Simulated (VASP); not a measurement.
# Native point defects of HfB2, part 2 of 2

Wanted: a map of the native defects of HfB2, all in one supercell and at one level. The start is a cell from a database of measured crystal structures.

VASP 6.6.1, plane waves and PAW; the level of theory is named at each step.

So far, formation energy of the neutral defect (eV): step 7 (energies of this defect, 53 atoms, defect vacancy, element …) 5.55.

## 8. The defect cell, 53 atoms, defect B vacancy

This step: LDA; plane waves and PAW (Hf, B) (VASP 6.6.1).

System of this step: Hf18B35. The cell holds 53 atoms: 18 Hf and 35 B. Its edges and angles: a = 9.314 Å, b = 9.314 Å, c = 6.867 Å, α = 90.0°, β = 90.0°, γ = 120.0°. It derives from HfB2. Nearest the centre at fractional (0.222, 0.111, 0.250): B42 at 1.79 Å, B36 at 1.79 Å, B40 at 1.79 Å, Hf7 at 2.48 Å, Hf8 at 2.48 Å, Hf10 at 2.48 Å, Hf9 at 2.48 Å, Hf1 at 2.48 Å.

INCAR reads:

```
SYSTEM = Hf18B35
PREC = Normal
ENCUT = 320
EDIFF = 1E-05
NELM = 120
ISMEAR = 1
SIGMA = 0.2
LREAL = Auto
ALGO = Fast
GGA = CA
NBANDS = 128
LASPH = .TRUE.
LORBIT = 11
LWAVE = .FALSE.
LCHARG = .TRUE.
KPAR = 4
NCORE = 2
IBRION = 2
NSW = 50
ISIF = 2
EDIFFG = -0.03
POTIM = 0.4
MAXMIX = 40
ISYM = 2
```

POSCAR reads:

```
Hf18B35
1.0
    9.3136579155      0.0000000000      0.0000000000
   -4.6568289576      8.0658643569      0.0000000000
    0.0000000000      0.0000000000      6.8667089376
Hf B
18 35
Direct
    0.0000000000      0.0000000000      0.0000000000
    0.0000000000      0.0000000000      0.5000000000
    0.0000000000      0.3333333300      0.0000000000
    0.0000000000      0.3333333300      0.5000000000
    0.0000000000      0.6666666700      0.0000000000
    0.0000000000      0.6666666700      0.5000000000
    0.3333333300      0.0000000000      0.0000000000
    0.3333333300      0.0000000000      0.5000000000
    0.3333333300      0.3333333300      0.0000000000
    0.3333333300      0.3333333300      0.5000000000
    0.3333333300      0.6666666700      0.0000000000
    0.3333333300      0.6666666700      0.5000000000
    0.6666666700      0.0000000000      0.0000000000
    0.6666666700      0.0000000000      0.5000000000
    0.6666666700      0.3333333300      0.0000000000
    0.6666666700      0.3333333300      0.5000000000
    0.6666666700      0.6666666700      0.0000000000
    0.6666666700      0.6666666700      0.5000000000
    0.2222222200      0.1111111100      0.7500000000
    0.2222222200      0.4444444400      0.2500000000
    0.2222222200      0.4444444400      0.7500000000
    0.2222222200      0.7777777800      0.2500000000
    0.2222222200      0.7777777800      0.7500000000
    0.5555555600      0.1111111100      0.2500000000
    0.5555555600      0.1111111100      0.7500000000
    0.5555555600      0.4444444400      0.2500000000
    0.5555555600      0.4444444400      0.7500000000
    0.5555555600      0.7777777800      0.2500000000
    0.5555555600      0.7777777800      0.7500000000
    0.8888888900      0.1111111100      0.2500000000
    0.8888888900      0.1111111100      0.7500000000
    0.8888888900      0.4444444400      0.2500000000
    0.8888888900      0.4444444400      0.7500000000
    0.8888888900      0.7777777800      0.2500000000
    0.8888888900      0.7777777800      0.7500000000
    0.1111111100      0.2222222200      0.2500000000
    0.1111111100      0.2222222200      0.7500000000
    0.1111111100      0.5555555600      0.2500000000
    0.1111111100      0.5555555600      0.7500000000
    0.1111111100      0.8888888900      0.2500000000
    0.1111111100      0.8888888900      0.7500000000
    0.4444444400      0.2222222200      0.2500000000
    0.4444444400      0.2222222200      0.7500000000
    0.4444444400      0.5555555600      0.2500000000
    0.4444444400      0.5555555600      0.7500000000
    0.4444444400      0.8888888900      0.2500000000
    0.4444444400      0.8888888900      0.7500000000
    0.7777777800      0.2222222200      0.2500000000
    0.7777777800      0.2222222200      0.7500000000
    0.7777777800      0.5555555600      0.2500000000
    0.7777777800      0.5555555600      0.7500000000
    0.7777777800      0.8888888900      0.2500000000
    0.7777777800      0.8888888900      0.7500000000
```

KPOINTS reads:

```
Automatic mesh
0
Gamma
3 3 4
0 0 0
```

PAW data sets: Hf and B (LDA family, release 64).

On the command line:

```
> mpirun -np 8 vasp_std
```

Wall time 1.7 min (8 MPI ranks of Intel Xeon 6975P-C (Granite Rapids), shared host); peak memory 1.9 GiB.

This run has no spin polarisation. Its electron count is odd, so without a moment it is a metal by construction.

The steps of the relaxation:

```
step  energy less that of the first step (eV)  largest force (eV/Å)
   1                                   0.0000                0.7759
   2                                  -0.1104                0.3645
   3                                  -0.1183                0.2019
   4                                  -0.1334                0.0909
   5                                  -0.1351                0.0538
   6                                  -0.1368                0.0201
```

The atoms that moved most (Å):

```
atom      dx      dy      dz  length
 B42   0.053   0.031   0.000   0.062
 B40   0.000  -0.062   0.000   0.062
 B36  -0.053   0.031   0.000   0.062
 Hf1   0.011   0.007   0.022   0.026
 Hf7  -0.011   0.007   0.022   0.026
 Hf2   0.011   0.007  -0.022   0.026
 Hf8  -0.011   0.007  -0.022   0.026
 Hf9   0.000  -0.013   0.022   0.026
```

This step gave:

```yaml
electronic_cycles: 44
electrons: 177
free_energy_toten: -511.3549 eV
energy_at_zero_smearing: -511.3554 eV
fermi_energy: 7.863 eV
```

Valence density in the ab plane at fractional z = 0.250, through the centre, with atoms of B within 0.45 Å of it. It is the smooth field of the valence electrons, not physical close to the nuclei.

Ten even steps from '_' (0.09 e/Å³) to '@' (0.79 e/Å³), each cell a mean:
```
..::==++**==::......--**@@%%++::....::==##@@##==::..
--++##%%%%**--::::--**%%%%%%++--::::==##%%%%##==::::
**%%****@@##++++++##@@++##%%**++++**%%%%++%%%%++++++
@@@@%%@@@@@@%%%%%%@@@@%%@@@@%%%%%%@@@@%%%%@@@@%%%%@@
%%####%%@@%%**@@%%##**##%%@@####@@%%##**##%%@@**%%@@
====++**%%**####++----==##%%**##**==----++%%##**%%**
::::--**@@@@##==::..::--##@@@@**--::..::==%%@@%%++--
....--**@@%%++::....::==##@@##--......::++%%@@**--..
..::++%%@@##--......--**@@%%++::....::==##@@%%==::..
--++##%%%%**--::::--**%%%%%%++--::--==##%%%%##==::::
**%%##**@@##++++++##%%++##%%**++++**%%%%++%%%%**++++
@@@@%%@@@@@@%%%%%%@@@@%%@@@@%%%%%%@@@@%%%%@@@@%%%%%%
##****##@@%%##@@%%##**##%%@@####@@%%##**##%%@@**%%@@
==--==**%%**####++----==##%%**%%##==----++%%##**%%**
..::--**@@@@##==::..::--##@@@@##--::..::==%%@@%%++--
..::==##@@%%++::....::==##@@%%==::....::++%%%%**--..
..--**@@@@**--......--**@@@@**--::..::==##@@##==::..
==**%%##%%++::....::++%%##%%**==::--==##%%%%##==--::
##@@****##--..__..==##****@@##++++**%%%%++%%%%**++++
@@@@%%##==..____::==%%%%@@@@@@%%%%@@@@%%%%@@@@%%%%@@
##**++--..______..==**##%%@@####@@%%##**##%%@@**%%@@
==--::..________..::--==##%%**%%##==----++%%##**%%**
......__________....::--**@@@@**--::..::==%%@@%%++--
......::::::........::==##@@##--......::++%%%%++--..
```
Columns run along a (9.3 Å), rows up along b (9.3 Å). Atoms in or near the plane, at fractional coordinates: B at (0.22, 0.44), B at (0.22, 0.78), B at (0.56, 0.11), B at (0.56, 0.44), B at (0.56, 0.78), B at (0.89, 0.11), B at (0.89, 0.44), B at (0.89, 0.78), B at (0.11, 0.23), B at (0.11, 0.56), B at (0.11, 0.88), B at (0.45, 0.23), B at (0.44, 0.56), B at (0.44, 0.89) and more.

The run ended after 6 ionic steps, 0.137 eV below its first step, once the forces on the free atoms met EDIFFG = -0.03.

The 3 first neighbours (B) lie 1.79 Å from the site in the perfect crystal and 1.85 Å on average after the relaxation (+3.4 %).

## 9. Energies of this defect, 53 atoms, defect vacancy, element B

This step: point defect, LDA; plane waves and PAW (VASP 6.6.1).

This step runs nothing: it gathers the runs above.

Numbers from this step:

```
formation energy of the neutral defect : 3.356 eV
```

Formation energy:

```
formation energy (eV)  largest move (Å)
                3.356            0.0616
```

The formation energy is the energy of the relaxed defect cell less that of the perfect cell, with each removed atom booked to its reference and each added atom taken from it.

References, in eV an atom: B -7.463 (crystal R-3m) and Hf -10.749 (crystal P6_3/mmc). They were run at the supercell's cutoff and functional, without U, and count each element from its own phase.

## 10. The defect cell, 54 atoms, defect Hf on the B site

This step: LDA; plane waves and PAW (Hf, B) (VASP 6.6.1).

System of this step: Hf19B35. The cell holds 54 atoms: 19 Hf and 35 B. Its edges and angles: a = 9.314 Å, b = 9.314 Å, c = 6.867 Å, α = 90.0°, β = 90.0°, γ = 120.0°. It derives from HfB2. Nearest the centre at fractional (0.222, 0.111, 0.250): Hf19 at 0.00 Å, B43 at 1.79 Å, B37 at 1.79 Å, B41 at 1.79 Å, Hf8 at 2.48 Å, Hf7 at 2.48 Å, Hf9 at 2.48 Å, Hf10 at 2.48 Å.

INCAR, as its differences from that of step 8:

```diff
@@ -1,2 +1,2 @@
-SYSTEM = Hf18B35
+SYSTEM = Hf19B35
 PREC = Normal
```

POSCAR, as its differences from that of step 8:

```diff
@@ -1,2 +1,2 @@
-Hf18B35
+Hf19B35
 1.0
@@ -6,3 +6,3 @@
 Hf B
-18 35
+19 35
 Direct
@@ -26,2 +26,3 @@
     0.6666666700      0.6666666700      0.5000000000
+    0.2222222200      0.1111111100      0.2500000000
     0.2222222200      0.1111111100      0.7500000000
```

KPOINTS is that of step 8.

On the command line:

```
> mpirun -np 8 vasp_std
```

Run time: 2.5 min. Hardware: 8 MPI ranks; peak memory 1.9 GiB.

Relaxation path:

```
step  energy less that of the first step (eV)  largest force (eV/Å)
   1                                   0.0000               11.7130
   2                                  -4.3374                4.6148
   3                                  -5.4035                0.9370
   4                                  -5.7036                0.1824
   5                                  -5.7043                0.1758
   6                                  -5.7182                0.0653
   7                                  -5.7187                0.0646
   8                                  -5.7195                0.0139
```

The atoms that moved most (Å):

```
atom      dx      dy      dz  length
 B43   0.261   0.150   0.000   0.301
 B37  -0.261   0.150   0.000   0.301
 B41   0.000  -0.301   0.000   0.301
 Hf7   0.071  -0.041  -0.059   0.100
 Hf8   0.071  -0.041   0.059   0.100
 Hf1  -0.071  -0.041  -0.059   0.100
 Hf2  -0.071  -0.041   0.059   0.100
Hf10   0.000   0.081   0.059   0.100
```

The run ended after 8 ionic steps, 5.720 eV below its first step, once the forces on the free atoms met EDIFFG = -0.03.

The 3 first neighbours (B) lie 1.79 Å from the site in the perfect crystal and 2.09 Å on average after the relaxation (+16.8 %).

## 11. This defect's formation energies, 54 atoms, defect substitution, element B

This step: point defect, LDA; plane waves and PAW (VASP 6.6.1).

This step runs nothing: it gathers the runs above.

Formation energy:

```
formation energy (eV)  largest move (Å)
                12.07            0.3009
```

E_f is E(defect cell) less E(perfect cell), corrected for the atoms exchanged with their references.

References, in eV an atom: B -7.463 (crystal R-3m) and Hf -10.749 (crystal P6_3/mmc). They were run at the supercell's cutoff and functional, without U, and count each element from its own phase.

## 12. Relaxing the defect, 54 atoms, defect B on the Hf site

This step: LDA; plane waves and PAW (B, Hf) (VASP 6.6.1).

System of this step: Hf17B37. The cell holds 54 atoms: 37 B and 17 Hf. Cell: a = 9.314 Å, b = 9.314 Å, c = 6.867 Å, α = 90.0°, β = 90.0°, γ = 120.0°. It derives from HfB2. Nearest the centre at fractional (0.000, 0.000, 0.000): B1 at 0.00 Å, B14 at 2.48 Å, B15 at 2.48 Å, B24 at 2.48 Å, B25 at 2.48 Å, B20 at 2.48 Å, B18 at 2.48 Å, B21 at 2.48 Å.

INCAR, as its differences from that of step 10:

```diff
@@ -1,2 +1,2 @@
-SYSTEM = Hf19B35
+SYSTEM = Hf17B37
 PREC = Normal
```

POSCAR, as its differences from that of step 10:

```diff
@@ -1,2 +1,2 @@
-Hf19B35
+Hf17B37
 1.0
@@ -5,23 +5,6 @@
     0.0000000000      0.0000000000      6.8667089376
-Hf B
-19 35
+B Hf
+37 17
 Direct
     0.0000000000      0.0000000000      0.0000000000
-    0.0000000000      0.0000000000      0.5000000000
-    0.0000000000      0.3333333300      0.0000000000
-    0.0000000000      0.3333333300      0.5000000000
-    0.0000000000      0.6666666700      0.0000000000
-    0.0000000000      0.6666666700      0.5000000000
-    0.3333333300      0.0000000000      0.0000000000
-    0.3333333300      0.0000000000      0.5000000000
-    0.3333333300      0.3333333300      0.0000000000
-    0.3333333300      0.3333333300      0.5000000000
-    0.3333333300      0.6666666700      0.0000000000
-    0.3333333300      0.6666666700      0.5000000000
-    0.6666666700      0.0000000000      0.0000000000
-    0.6666666700      0.0000000000      0.5000000000
-    0.6666666700      0.3333333300      0.0000000000
-    0.6666666700      0.3333333300      0.5000000000
-    0.6666666700      0.6666666700      0.0000000000
-    0.6666666700      0.6666666700      0.5000000000
     0.2222222200      0.1111111100      0.2500000000
@@ -62 +45,18 @@
     0.7777777800      0.8888888900      0.7500000000
+    0.0000000000      0.0000000000      0.5000000000
+    0.0000000000      0.3333333300      0.0000000000
+    0.0000000000      0.3333333300      0.5000000000
+    0.0000000000      0.6666666700      0.0000000000
+    0.0000000000      0.6666666700      0.5000000000
+    0.3333333300      0.0000000000      0.0000000000
+    0.3333333300      0.0000000000      0.5000000000
+    0.3333333300      0.3333333300      0.0000000000
+    0.3333333300      0.3333333300      0.5000000000
+    0.3333333300      0.6666666700      0.0000000000
+    0.3333333300      0.6666666700      0.5000000000
+    0.6666666700      0.0000000000      0.0000000000
+    0.6666666700      0.0000000000      0.5000000000
+    0.6666666700      0.3333333300      0.0000000000
+    0.6666666700      0.3333333300      0.5000000000
+    0.6666666700      0.6666666700      0.0000000000
+    0.6666666700      0.6666666700      0.5000000000
```

KPOINTS is that of step 10.

PAW data sets: B and Hf (LDA family, release 64).

On the command line:

```
> mpirun -np 8 vasp_std
```

It took 1.7 min on 8 MPI ranks; peak memory 1.9 GiB; 11 min of CPU time.

Step by step:

```
step  energy less that of the first step (eV)  largest force (eV/Å)
   1                                   0.0000                0.6617
   2                                  -0.0943                0.2174
   3                                  -0.1086                0.0997
   4                                  -0.1159                0.0631
   5                                  -0.1175                0.0555
   6                                  -0.1197                0.0202
```

The atoms that moved most (Å):

```
atom      dx      dy      dz  length
Hf43  -0.042   0.000   0.000   0.042
Hf49   0.042   0.000   0.000   0.042
Hf39   0.021  -0.037   0.000   0.042
Hf45  -0.021  -0.037   0.000   0.042
Hf41  -0.021   0.037   0.000   0.042
Hf53   0.021   0.037   0.000   0.042
 B36   0.013   0.008   0.014   0.021
 B37   0.013   0.008  -0.014   0.021
```

The run ended after 6 ionic steps, 0.120 eV below its first step, once the forces on the free atoms met EDIFFG = -0.03.

The 12 first neighbours (B) lie 2.48 Å from the site in the perfect crystal and 2.48 Å on average after the relaxation (-0.0 %).

## 13. This defect's formation energies, 54 atoms, defect substitution, element Hf

This step: point defect, LDA; plane waves and PAW (VASP 6.6.1).

No new run; the numbers come from the runs before.

The formation energy is the energy of the relaxed defect cell less that of the perfect cell, with each removed atom booked to its reference and each added atom taken from it.

References, in eV an atom: B -7.463 (crystal R-3m) and Hf -10.749 (crystal P6_3/mmc). They were run at the supercell's cutoff and functional, without U, and count each element from its own phase.

## 14. All defects in both limits

This step: native point defects, LDA; plane waves and PAW (VASP 6.6.1).

No new run; the numbers come from the runs before.

Neutral cells; the limits come from the host's formation enthalpy alone. Formation energies:

```
          defect  charge  formation energy, Hf-rich (eV)  formation energy, B-rich (eV)
      Hf vacancy       0                           5.552                          2.218
       B vacancy       0                           1.688                          3.356
Hf on the B site       0                            10.4                          15.41
B on the Hf site       0                           10.91                           5.91
```

## 15. Outcome

| Quantity | Value |
| --- | --- |
| host formation enthalpy | -1.11 eV/atom |

What this shows: In the Hf-rich limit the cheapest defect is the B vacancy, at 1.69 eV. In the B-rich limit the cheapest defect is the Hf vacancy, at 2.22 eV. The supercell of 54 atoms is small. Potential shifts are not applied, only the charges listed were run, and a negative energy can also mean that the host's structure gives way. Each defect was run on one site, no other kinds were tried, and all belong to one structure, the phase of space group P6/mmm. The limits are set by the pure elements; where other compounds of the two lie between, the true range is narrower and the order of defects can differ.

[Lines on the potential files, build, host, timing and source positions are cut from VASP's logs without a mark.]

[Logs are printed without paths, hosts, clocks, repeated set-up lines and the standing remarks that a program may print on its own settings, such as how far it seeks lower states.]

[Hosts, paths, dates, database ids (printed as entryN), source tags and the programs' standing remarks are cut or masked in the printed files.]

[Runs that stopped without an error message from VASP are left out.]

[In band tables of VASP the shares of atoms and orbitals are scaled to a sum of 1 inside the atoms' spheres.]
